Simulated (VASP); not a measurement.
# TeS2F2 (I4/mmm) in VASP: single point with PBE

Aim: the single point of TeS2F2 with PBE.

Everything below comes from runs of VASP 6.6.1. Logs are shortened: lines on timing, memory, paths and dates and some standing lists are left out, and cuts for length are marked.

### 1 The cell of the first run

It takes space group I4/mmm (No. 139, tetragonal). The conventional cell has a = 3.950 Å, b = 3.950 Å, c = 10.496 Å, α = 90.00°, β = 90.00°, γ = 90.00°. Within 4.0 Å of Te (site symmetry 4/mmm) lie 8 S at 2.98 Å and 8 F at 3.28 Å and 4 Te at 3.95 Å. S (site symmetry 4mm) has 1 S at 2.08 Å and 4 F at 2.53 Å within 2.8 Å. Within 3.3 Å of F (site symmetry -4m2) lie 4 S at 2.53 Å and 4 F at 2.79 Å and 4 Te at 3.28 Å.

### 2 Single point, PBE

Input file POSCAR:

```
TeS2F2
1.0
   -1.9752229558      1.9752229558      5.2481062315
    1.9752229558     -1.9752229558      5.2481062315
    1.9752229558      1.9752229558     -5.2481062315
Te S F
1 2 2
Direct
    0.0000000000      0.0000000000      0.0000000000
    0.5989378100      0.5989378100      0.0000000000
    0.4010621900      0.4010621900      0.0000000000
    0.2500000000      0.7500000000      0.5000000000
    0.7500000000      0.2500000000      0.5000000000
```

Input file INCAR.step1:

```
PREC = Accurate
ENCUT = 520
EDIFF = 1E-6
ISMEAR = 0
SIGMA = 0.1
LREAL = False
LASPH = True
NELM = 80
ALGO = Normal
ISIF = 2
LWAVE = False
LCHARG = True
GGA = PE
NBANDS = 24
```

Input file KPOINTS.step1:

```
Automatic mesh
0
Gamma
  14 14 14
```

Input file INCAR.step2:

```
PREC = Accurate
ENCUT = 520
EDIFF = 1E-6
ISMEAR = -5
SIGMA = 0.1
LREAL = False
LASPH = True
NELM = 80
ALGO = Normal
ISIF = 2
LWAVE = False
LCHARG = False
GGA = PE
LORBIT = 11
NEDOS = 2001
ICHARG = 11
```

Input file KPOINTS.step2:

```
Automatic mesh
0
Gamma
  21 21 21
```

Potentials or basis: VASP PAW PBE potentials, release 64 (Te, S, F).

Started as:

```
$ cat potpaw_PBE.64/Te/POTCAR potpaw_PBE.64/S/POTCAR potpaw_PBE.64/F/POTCAR > POTCAR
$ cp INCAR.step1 INCAR
$ cp KPOINTS.step1 KPOINTS
$ mpirun -np 1 vasp_std > vasp.out
$ cp INCAR.step2 INCAR
$ cp KPOINTS.step2 KPOINTS
$ mpirun -np 1 vasp_std > vasp.out
```

OUTCAR:

```text
PREC = Accurate
   ENCUT = 520
   EDIFF = 1E-6
   ISMEAR = -5
   LREAL = False
   LASPH = True
   NELM = 80
   ISIF = 2
   GGA = PE
   LORBIT = 11
   ICHARG = 11

 ion  position               nearest neighbor table
   1  0.000  0.000  0.000-   2 2.98   2 2.98   2 2.98   3 2.98   2 2.98   3 2.98   3 2.98   3 2.98

   2  0.599  0.599  0.000-   3 2.08   1 2.98   1 2.98   1 2.98   1 2.98
   3  0.401  0.401  0.000-   2 2.08   1 2.98   1 2.98   1 2.98   1 2.98
   4  0.250  0.750  0.500-
   5  0.750  0.250  0.500-

  LATTYP: Found a body centered tetragonal cell.
 ALAT       =     3.9504459116
 C/A-ratio  =     2.6569690354

  Lattice vectors:

 A1 = (  -1.9752229558,   1.9752229558,   5.2481062315)
 A2 = (   1.9752229558,  -1.9752229558,   5.2481062315)
 A3 = (   1.9752229558,   1.9752229558,  -5.2481062315)

Analysis of symmetry for initial positions (statically):
=====================================================================
 Subroutine PRICEL returns:
 Original cell was already a primitive cell.

 Routine SETGRP: Setting up the symmetry group for a
 body centered tetragonal supercell.

 Subroutine GETGRP returns: Found 16 space group operations
 (whereof 16 operations were pure point group operations)
 out of a pool of 16 trial point group operations.

The static configuration has the point symmetry D_4h.

Analysis of symmetry for dynamics (positions and initial velocities):
=====================================================================
 Subroutine PRICEL returns:
 Original cell was already a primitive cell.

 Routine SETGRP: Setting up the symmetry group for a
 body centered tetragonal supercell.

 Subroutine GETGRP returns: Found 16 space group operations
 (whereof 16 operations were pure point group operations)
 out of a pool of 16 trial point group operations.

The dynamic configuration has the point symmetry D_4h.

 Subroutine INISYM returns: Found 16 space group operations
 (whereof 16 operations are pure point group operations),
 and found     1 'primitive' translations

----------------------------------------------------------------------------------------

                                     Primitive cell

  volume of cell :      81.9021

  direct lattice vectors                    reciprocal lattice vectors
    -1.975222956  1.975222956  5.248106232     0.000000000  0.253135981  0.095272462
     1.975222956 -1.975222956  5.248106232     0.253135981  0.000000000  0.095272462
     1.975222956  1.975222956 -5.248106232     0.253135981  0.253135981  0.000000000

  length of vectors
     5.945219127  5.945219127  5.945219127     0.270471194  0.270471194  0.357988337

  position of ions in fractional coordinates (direct lattice)
     0.000000000  0.000000000  0.000000000
     0.598937810  0.598937810  0.000000000
     0.401062190  0.401062190  0.000000000
     0.250000000  0.750000000  0.500000000
     0.750000000  0.250000000  0.500000000

  ion indices of the primitive-cell ions
   primitive index   ion index
                 1           1
                 2           2
                 3           3
                 4           4
                 5           5

----------------------------------------------------------------------------------------

 KPOINTS: Automatic mesh

Automatic generation of k-mesh.
 Grid dimensions read from file:
 generate k-points for:   21   21   21

 Generating k-lattice:

  Cartesian coordinates                     Fractional coordinates (reciprocal lattice)
     0.000000000  0.012054094  0.004536784     0.047619048 -0.000000000  0.000000000
     0.012054094  0.000000000  0.004536784    -0.000000000  0.047619048  0.000000000
     0.012054094  0.012054094  0.000000000     0.000000000  0.000000000  0.047619048

  Length of vectors
     0.012879581  0.012879581  0.017047064

  Shift w.r.t. Gamma in fractional coordinates (k-lattice)
     0.000000000  0.000000000  0.000000000

 TETIRR: Found  11769 inequivalent tetrahedra from    55566

 Subroutine IBZKPT returns following result:
 ===========================================

 Found    726 irreducible k-points:

 Following reciprocal coordinates:
            Coordinates               Weight
  0.000000  0.000000  0.000000      1.000000
  0.047619 -0.000000  0.000000      8.000000
  0.095238  0.000000  0.000000      8.000000
  0.142857 -0.000000  0.000000      8.000000
  0.190476  0.000000  0.000000      8.000000
  0.238095 -0.000000  0.000000      8.000000
[... 16 lines left out ...]
 -0.428571  0.047619 -0.000000     16.000000
 -0.380952  0.047619  0.000000     16.000000
 [... further k-points ...]
   k-points           NKPTS =    726   k-points in BZ     NKDIM =    726   number of bands    NBANDS=     20
   number of dos      NEDOS =   2001   number of ions     NIONS =      5
   total plane-waves  NPLWV = 110592
   dimension x,y,z NGX =    48 NGY =   48 NGZ =   48
   dimension x,y,z NGXF=    96 NGYF=   96 NGZF=   96
   ions per type =               1   2   2
   NGX,Y,Z   is equivalent  to a cutoff of  13.42, 13.42, 13.42 a.u.
   NGXF,Y,Z  is equivalent  to a cutoff of  26.84, 26.84, 26.84 a.u.
 SYSTEM =  unknown system
   PREC   = accura    normal or accurate (medium, high low for compatibility)
   ISTART =      0    job   : 0-new  1-cont  2-samecut
   ICHARG =     11    charge: 1-file 2-atom 10-const
   ISPIN  =      1    spin polarized calculation?
   LNONCOLLINEAR =      F non collinear calculations
   LSORBIT =      F    spin-orbit coupling
   LASPH  =      T    aspherical Exc in radial PAW
   ENCUT  =  520.0 eV  38.22 Ry    6.18 a.u.  11.05 11.05 11.05*2*pi/ulx,y,z
   NELM   =     80;   NELMIN=  2; NELMDL=  0     # of ELM steps
   EDIFF  = 0.1E-05   stopping-criterion for ELM
   LREAL  =      F    real-space projection
   EDIFFG = 0.1E-04   stopping-criterion for IOM
   NSW    =      0    number of steps for IOM
   IBRION =     -1    ionic relax: 0-MD 1-quasi-New 2-CG
   NFREE  =      0    steps in history (QN), initial steepest desc. (CG)
   ISIF   =      2    stress and relaxation
   ISYM   =      2    0-nonsym 1-usesym 2-fastsym
   POTIM  = 0.5000    time-step for ionic-motion
   TEBEG  =    0.0;   TEEND  =   0.0 temperature during run
   PSTRESS=    0.0 pullay stress
   NELECT =      32.0000    total number of electrons
   NUPDOWN=      -1.0000    fix difference up-down
   EMIN   =  10.00;   EMAX   =-10.00  energy-range for DOS
   EFERMI =   0.00;   METHOD = LEGACY
   ISMEAR =    -5;   SIGMA  =   0.10  broadening in eV -4-tet -1-fermi 0-gaus
   EFERMI_NEDOS =   21; number of points for ismear=-14 and -15
   IALGO  =     38    algorithm
   IMIX   =      4    mixing-type and parameters
     AMIX     =   0.40;   BMIX     =  1.00
     AMIX_MAG =   1.60;   BMIX_MAG =  1.00
  volume/ion in A,a.u.               =      16.38       110.54
  Fermi-wavevector in a.u.,A,eV,Ry     =   1.196814  2.261650 19.488481  1.432363
  Thomas-Fermi vector in A             =   2.332744
   LORBIT       =     11    0 simple, 1 ext, 2 COOP (PROOUT), +10 PAW based schemes
   GGA     = PE    functional components
   LHFCALC =     F    Hartree Fock is set to
   AEXX    =    0.0000 exact exchange contribution
   IVDW    =     0    specifies the selected vdW correction
   LEPSILON=     F    determine dielectric tensor
   LRPA    =     F    only Hartree local field effects (RPA)
 non-spin polarized calculation
 Fermi weights with tetrahedron method with Bloechl corrections
  energy-cutoff  :      520.00
  volume of cell :       81.90
 maximum number of plane-waves:      2256
 NGX is ok and might be reduce to    48

 number of electron      32.0000003 magnetization

 Free energy of the ion-electron system (eV)
  ---------------------------------------------------
  ext. energy  EPLUGINS =         0.00000000
  ---------------------------------------------------
  free energy    TOTEN  =       -15.13431919 eV

  energy without entropy =      -15.13431919  energy(sigma->0) =      -15.13431919

 E-fermi :   4.9840     XC(G=0): -10.2767

 val. band max:        5.0485175268   @ k =  -0.0952   0.1905   0.0952
 cond. band min:       4.9456287897   @ k =  -0.0476   0.2857   0.0476
 fundamental gap:     -0.1028887371
 Fermi energy:         4.9840188170

 k-point     1 :       0.0000    0.0000    0.0000
  band No.  band energies     occupation
      1     -16.2323      2.00000
      2     -15.6085      2.00000
      3     -11.1038      2.00000
      4      -6.5204      2.00000
      5      -5.0023      2.00000
      6      -0.0654      2.00000
[... 12 lines left out ...]
     19       7.2526      0.00000
     20       9.0115      0.00000

 k-point     2 :       0.0476   -0.0000    0.0000
  band No.  band energies     occupation
      1     -16.2284      2.00000
      2     -15.6114      2.00000
      3     -11.0961      2.00000
      4      -6.5126      2.00000
      5      -5.0429      2.00000
      6      -0.0532      2.00000
[... 12 lines left out ...]
     19       7.1677      0.00000
     20       9.0224      0.00000
[... 465 lines left out ...]
      3     -10.6832      2.00000
      4      -6.5784      2.00000
      5      -6.1792      2.00000
      6      -0.2072      2.00000
[... 12 lines left out ...]
     19       6.9142      0.00000
     20       8.5778      0.00000

 k-point    24 :      -0.3810    0.0476    0.0000
  band No.  band energies     occupation
      1     -16.0088      2.00000
      2     -15.7827      2.00000
      3     -10.7262      2.00000
      4      -6.4453      2.00000
      5      -6.2145      2.00000
      6      -0.1404      2.00000
[... 12 lines left out ...]
     19       6.6974      0.00000
     20       8.6286      0.00000

 [... further k-points ...]

------------------------ aborting loop because EDIFF is reached ----------------------------------------

  FORCE on cell =-STRESS in cart. coord.  units (eV):
  Direction    XX          YY          ZZ          XY          YZ          ZX
  --------------------------------------------------------------------------------------
  -------------------------------------------------------------------------------------
  Total       -0.3349860     -0.3349860     -0.5661014      0.0000000      0.0000000      0.0000000
  in kB       -6.5530335     -6.5530335    -11.0741390      0.0000000      0.0000000      0.0000000
  external PRESSURE =      -8.0600687 kB  Pullay stress =       0.0000000 kB

 VOLUME and BASIS-vectors are now :
 -----------------------------------------------------------------------------
  energy-cutoff  :      520.00
  volume of cell :       81.90
      direct lattice vectors                 reciprocal lattice vectors
    -1.975222956  1.975222956  5.248106232     0.000000000  0.253135981  0.095272462
     1.975222956 -1.975222956  5.248106232     0.253135981  0.000000000  0.095272462
     1.975222956  1.975222956 -5.248106232     0.253135981  0.253135981  0.000000000

 POSITION                                       TOTAL-FORCE (eV/Angst)
 -----------------------------------------------------------------------------------
      0.00000      0.00000      0.00000        -0.000000     -0.000000     -0.000000
      0.00000      0.00000      6.28658         0.000000      0.000000     -0.157177
      0.00000      0.00000      4.20963        -0.000000     -0.000000      0.157177
      1.97522     -0.00000      2.62405        -0.000000     -0.000000     -0.000000
     -0.00000      1.97522      2.62405        -0.000000     -0.000000     -0.000000
 -----------------------------------------------------------------------------------
    total drift:                                0.000000     -0.000000      0.000000

  FREE ENERGIE OF THE ION-ELECTRON SYSTEM (eV)
  ---------------------------------------------------
  free  energy   TOTEN  =       -15.1343191892 eV

  energy  without entropy=      -15.1343191892  energy(sigma->0) =      -15.13431919

 total charge

# of ion       s       p       d       tot
------------------------------------------
    1        1.470   1.626   0.048   3.144
    2        1.457   1.987   0.000   3.444
    3        1.457   1.987   0.000   3.444
    4        1.752   4.236   0.000   5.988
    5        1.752   4.236   0.000   5.988
--------------------------------------------------
tot          7.887  14.071   0.048  22.006
```

Run time: 31 min. Hardware: 1 thread of Oxide Virtual Turin-like, shared host; peak memory 1.2 GiB.

What came out:

```
Valence electrons inside the program's atomic spheres : Te 3.14; S 3.44; F 5.99
```

Caveat: spin-orbit coupling is left out, which moves the levels of the heavy elements.
